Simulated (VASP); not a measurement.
# B16P16H (a cell with a defect) in VASP: a series of runs

B16P16H (a cell with a defect) is run at these levels: PBE; tasks: single point.

Program: VASP 6.6.1. These are calculated values, not measurements. Logs are shortened: lines on timing, memory, paths and dates and some standing lists are left out, and cuts for length are marked.

## 1. The cell of the first run

The cell holds a defect, 33 atoms: a = 7.878 Å, b = 7.878 Å, c = 7.878 Å, α = 109.47°, β = 109.47°, γ = 109.47°.

## 2. Single point, PBE

Input file INCAR:

```
ALGO = Normal
EDIFF = 1E-6
ENCUT = 420
GGA = PE
GGA_COMPAT = False
ISIF = 2
ISMEAR = -1
LASPH = True
LCHARG = False
LREAL = Auto
LWAVE = False
NBANDS = 86
NELECT = 128.0
NELM = 120
PREC = Accurate
SIGMA = 0.01
```

Input file KPOINTS:

```
Automatic mesh
0
Gamma
  1 1 1
  0.25 0.25 0.25
```

Input file POSCAR:

```
B16P16H
1.0
   -4.5480984000      4.5480984000     -4.5480984000
    4.5480984000      4.5480984000      4.5480984000
    4.5480984000     -4.5480984000     -4.5480984000
B P H
16 16 1
Direct
    0.0029213991     -0.0045805867     -0.0015699744
    0.0075218682      0.2549465844      0.7535908314
    0.0081417819      0.5048084291      0.5037157325
    0.0064870213      0.7550685348      0.2526486007
    0.2578316930      0.0049689431      0.7524777176
    0.2579084743      0.2556031508      0.5079184602
    0.2579259857      0.5393223482      0.2532732334
    0.2578528514      0.7587854464     -0.0000281597
    0.5093784973      0.0068432703      0.5041851263
    0.5128304015      0.2498182954      0.2533634058
    0.5081121847      0.5052664341      0.0038809670
    0.5075355184      0.7545638476      0.7534080189
    0.7593653906      0.0034305544      0.2530204312
    0.7573498893      0.2535929396      0.0020233114
    0.7565293176      0.5022082395      0.7516853181
    0.7581786794      0.7540878285      0.5025019337
    0.0088368357      0.0045187160      0.7529811660
    0.0063970648      0.2543050481      0.5028264671
    0.0027736766      0.5051779452      0.2526680064
    0.0051376337      0.7486209577      0.0003948379
    0.2578451229      0.0027942592      0.5029306515
    0.2577746143      0.2154721955      0.2528388852
    0.2577484988      0.5114804603     -0.0038250914
    0.2578407734      0.7560294740      0.7512991674
    0.5107677034      0.0011557759      0.2531012108
    0.5068080836      0.2534504262      0.0020051257
    0.5093928505      0.5058277506      0.7543104009
    0.5128849059      0.7607346838      0.5078691376
    0.7577617265      0.0042653867      0.0036606904
    0.7578500201      0.2547640766      0.7531419511
    0.7578335672      0.5042658988      0.5037196535
    0.7579363790      0.7546114082      0.2531445048
    0.2635980521      0.3704525295      0.1819912102
```

Potentials or basis: VASP PAW PBE potentials, release 64 (B, P, H).

The run is started by

```console
> cat potpaw_PBE.64/B/POTCAR potpaw_PBE.64/P/POTCAR potpaw_PBE.64/H/POTCAR > POTCAR
> mpirun -np 1 vasp_std > vasp.out
```

OUTCAR:

```text
EDIFF = 1E-6
   ENCUT = 420
   GGA = PE
   ISIF = 2
   ISMEAR = -1
   LASPH = True
   LREAL = Auto
   NELECT = 128.0
   NELM = 120
   PREC = Accurate

 ion  position               nearest neighbor table
   1  0.003  0.995  0.998-  22 1.93  20 1.96  29 1.97  17 1.97
   2  0.008  0.255  0.754-  30 1.97  23 1.97  18 1.97  17 1.97
   3  0.008  0.505  0.504-  19 1.96  24 1.97  18 1.97  31 1.97
   4  0.006  0.755  0.253-  32 1.96  19 1.96  20 1.97  21 1.97
   5  0.258  0.005  0.752-  24 1.96  21 1.96  26 1.96  17 1.96
   6  0.258  0.256  0.508-  22 1.93  27 1.96  18 1.96  21 1.98
   7  0.258  0.539  0.253-  33 1.28  19 1.94  28 1.94  23 1.96  22 2.55
   8  0.258  0.759  1.000-  23 1.94  24 1.95  20 1.97  25 1.97
   9  0.509  0.007  0.504-  30 1.96  28 1.96  25 1.97  21 1.97
  10  0.513  0.250  0.253-  22 1.93  25 1.95  31 1.97  26 1.97
  11  0.508  0.505  0.004-  32 1.97  23 1.97  27 1.97  26 1.98
  12  0.508  0.755  0.753-  28 1.96  24 1.97  27 1.97  29 1.97
  13  0.759  0.003  0.253-  25 1.95  32 1.96  29 1.96  18 1.96
  14  0.757  0.254  0.002-  19 1.96  30 1.96  29 1.97  26 1.97
  15  0.757  0.502  0.752-  20 1.95  30 1.96  31 1.96  27 1.96
  16  0.758  0.754  0.503-  28 1.96  32 1.97  31 1.97  17 1.97
  17  0.009  0.005  0.753-   5 1.96  16 1.97   1 1.97   2 1.97
  18  0.006  0.254  0.503-  13 1.96   6 1.96   3 1.97   2 1.97
  19  0.003  0.505  0.253-   7 1.94   4 1.96  14 1.96   3 1.96
  20  0.005  0.749  0.000-  15 1.95   1 1.96   8 1.97   4 1.97
  21  0.258  0.003  0.503-   5 1.96   9 1.97   4 1.97   6 1.98
  22  0.258  0.215  0.253-  33 1.50   6 1.93   1 1.93  10 1.93   7 2.55
  23  0.258  0.511  0.996-   8 1.94   7 1.96   2 1.97  11 1.97
  24  0.258  0.756  0.751-   8 1.95   5 1.96  12 1.97   3 1.97
  25  0.511  0.001  0.253-  13 1.95  10 1.95   8 1.97   9 1.97
  26  0.507  0.253  0.002-   5 1.96  14 1.97  10 1.97  11 1.98
  27  0.509  0.506  0.754-  15 1.96   6 1.96  12 1.97  11 1.97
  28  0.513  0.761  0.508-   7 1.94   9 1.96  16 1.96  12 1.96
  29  0.758  0.004  0.004-  13 1.96   1 1.97  14 1.97  12 1.97
  30  0.758  0.255  0.753-  15 1.96   9 1.96  14 1.96   2 1.97
  31  0.758  0.504  0.504-  15 1.96  10 1.97  16 1.97   3 1.97
  32  0.758  0.755  0.253-  13 1.96   4 1.96  16 1.97  11 1.97
  33  0.264  0.370  0.182-   7 1.28  22 1.50

  LATTYP: Found a body centered cubic cell.
 ALAT       =     9.0961968000

  Lattice vectors:

 A1 = (  -4.5480984000,   4.5480984000,  -4.5480984000)
 A2 = (   4.5480984000,   4.5480984000,   4.5480984000)
 A3 = (   4.5480984000,  -4.5480984000,  -4.5480984000)

Analysis of symmetry for initial positions (statically):
=====================================================================
 Subroutine PRICEL returns:
 Original cell was already a primitive cell.

 Routine SETGRP: Setting up the symmetry group for a
 body centered cubic supercell.

 Subroutine GETGRP returns: Found  1 space group operations
 (whereof  1 operations were pure point group operations)
[... 166 lines left out ...]
   NUPDOWN=      -1.0000    fix difference up-down
   EMIN   =  10.00;   EMAX   =-10.00  energy-range for DOS
   EFERMI =   0.00;   METHOD = LEGACY
   ISMEAR =    -1;   SIGMA  =   0.01  broadening in eV -4-tet -1-fermi 0-gaus
   EFERMI_NEDOS =   21; number of points for ismear=-14 and -15
   IALGO  =     38    algorithm
   IMIX   =      4    mixing-type and parameters
     AMIX     =   0.40;   BMIX     =  1.00
     AMIX_MAG =   1.60;   BMIX_MAG =  1.00
  volume/ion in A,a.u.               =      11.40        76.95
  Fermi-wavevector in a.u.,A,eV,Ry     =   1.142777  2.159536 17.768395  1.305940
  Thomas-Fermi vector in A             =   2.279474
   LORBIT       =      0    0 simple, 1 ext, 2 COOP (PROOUT), +10 PAW based schemes
   GGA     = PE    functional components
   LHFCALC =     F    Hartree Fock is set to
   AEXX    =    0.0000 exact exchange contribution
   IVDW    =     0    specifies the selected vdW correction
   LEPSILON=     F    determine dielectric tensor
   LRPA    =     F    only Hartree local field effects (RPA)
 non-spin polarized calculation
  energy-cutoff  :      420.00
  volume of cell :      376.31
 maximum number of plane-waves:      7416
 NGX is ok and might be reduce to    54
   NGX = 27   NGY = 27   NGZ = 27

 number of electron     128.0000005 magnetization

 Free energy of the ion-electron system (eV)
  ---------------------------------------------------
  ext. energy  EPLUGINS =         0.00000000
  ---------------------------------------------------
  free energy    TOTEN  =      -213.83274495 eV

  energy without entropy =     -213.83274495  energy(sigma->0) =     -213.83274495

 E-fermi :   6.6502     XC(G=0): -10.8520

 val. band max:        6.3584984675   @ k =   0.2500   0.2500   0.2500
 cond. band min:       8.4681382997   @ k =   0.2500   0.2500   0.2500
 fundamental gap:      2.1096398321
 Fermi energy:         6.6501745540

 k-point     1 :       0.2500    0.2500    0.2500
  band No.  band energies     occupation
      1      -7.3699      2.00000
      2      -6.9712      2.00000
      3      -6.8632      2.00000
      4      -6.8554      2.00000
      5      -5.0456      2.00000
      6      -4.6036      2.00000
[... 68 lines left out ...]
     75      10.0564      0.00000
     76      10.1680      0.00000
 [bands above 76 left out]

------------------------ aborting loop because EDIFF is reached ----------------------------------------

  FORCE on cell =-STRESS in cart. coord.  units (eV):
  Direction    XX          YY          ZZ          XY          YZ          ZX
  --------------------------------------------------------------------------------------
  -------------------------------------------------------------------------------------
  Total       -5.1130639     -4.9025626     -4.8714728      2.7145162      2.6615303      2.7017908
  in kB      -21.7691891    -20.8729666    -20.7406001     11.5572224     11.3316317     11.5030434
  external PRESSURE =     -21.1275853 kB  Pullay stress =       0.0000000 kB

 VOLUME and BASIS-vectors are now :
 -----------------------------------------------------------------------------
  energy-cutoff  :      420.00
  volume of cell :      376.31
      direct lattice vectors                 reciprocal lattice vectors
    -4.548098400  4.548098400 -4.548098400     0.000000000  0.109936056 -0.109936056
     4.548098400  4.548098400  4.548098400     0.109936056  0.109936056  0.000000000
     4.548098400 -4.548098400 -4.548098400     0.109936056  0.000000000 -0.109936056

 POSITION                                       TOTAL-FORCE (eV/Angst)
 -----------------------------------------------------------------------------------
      9.05494     -0.00041     -0.02698        -0.006546     -0.009133      0.000010
      4.55272     -2.23367     -2.30209         0.001974     -0.002067      0.001824
      4.54984      0.04200     -0.03206        -0.000631      0.001604     -0.001165
      4.55369      2.31456      2.25555         0.002945     -0.001948      0.002748
      2.27230     -2.22710     -4.57239         0.000784     -0.000690     -0.000083
      2.29958      0.02544     -2.32055         0.001588     -0.005105     -0.004013
[... 25 lines left out ...]
      1.13620      5.72789     -1.16645         0.000204      0.004686      0.003397
      1.31370      2.05601     -0.34173        -0.025980     -0.035306     -0.032125
 -----------------------------------------------------------------------------------
    total drift:                               -0.000669     -0.003619      0.003119

  FREE ENERGIE OF THE ION-ELECTRON SYSTEM (eV)
  ---------------------------------------------------
  free  energy   TOTEN  =      -213.8327449457 eV

  energy  without entropy=     -213.8327449457  energy(sigma->0) =     -213.83274495
```

It took 60 s on 1 thread of Intel Xeon Platinum 8375C at 2.90GHz (Ice Lake), shared host; peak memory 0.39 GiB.

What came out:

- Free energy: -213.8327 eV
- Largest force: 0.055 eV/Å

Forces in eV/Å, atoms in the order of the input:
```
B   -0.007 -0.009  0.000
B    0.002 -0.002  0.002
B   -0.001  0.002 -0.001
B    0.003 -0.002  0.003
B    0.001 -0.001  0.000
B    0.002 -0.005 -0.004
B    0.017  0.005  0.004
B    0.000  0.002  0.002
B    0.000  0.000 -0.003
B   -0.006  0.002 -0.007
B    0.001  0.001 -0.004
B    0.000 -0.002  0.001
B   -0.002 -0.003  0.000
B    0.000  0.004 -0.001
B   -0.001  0.001 -0.002
B   -0.003  0.001  0.000
P    0.002  0.001 -0.004
P   -0.002 -0.001  0.000
P    0.000  0.011 -0.002
P   -0.001  0.003  0.009
P    0.004  0.001  0.001
P    0.015  0.040  0.035
P    0.007 -0.009 -0.010
P    0.000 -0.002 -0.001
P   -0.001  0.008 -0.001
P    0.002 -0.004 -0.002
P   -0.003 -0.001  0.002
P   -0.001 -0.001  0.010
P   -0.001 -0.002 -0.003
P   -0.001  0.001  0.004
P   -0.001 -0.004  0.003
P    0.000  0.005  0.003
H   -0.026 -0.035 -0.032
```

Levels at points of the mesh, in eV from the Fermi level:
| k point | band 62 | band 63 | band 64 | band 65 | band 66 | band 67 |
| --- | --- | --- | --- | --- | --- | --- |
| (0.25, 0.25, 0.25) | -0.31 | -0.31 | -0.29 | 1.82 | 3.01 | 3.17 |

Caveat: the k points lie up to 0.98 Å⁻¹ apart; the cell carries a net charge on a neutralising background, which shifts energy and pressure; the cell is charged against a uniform background, so pressure and absolute levels hang on convention.

[end of part 1 of 2]
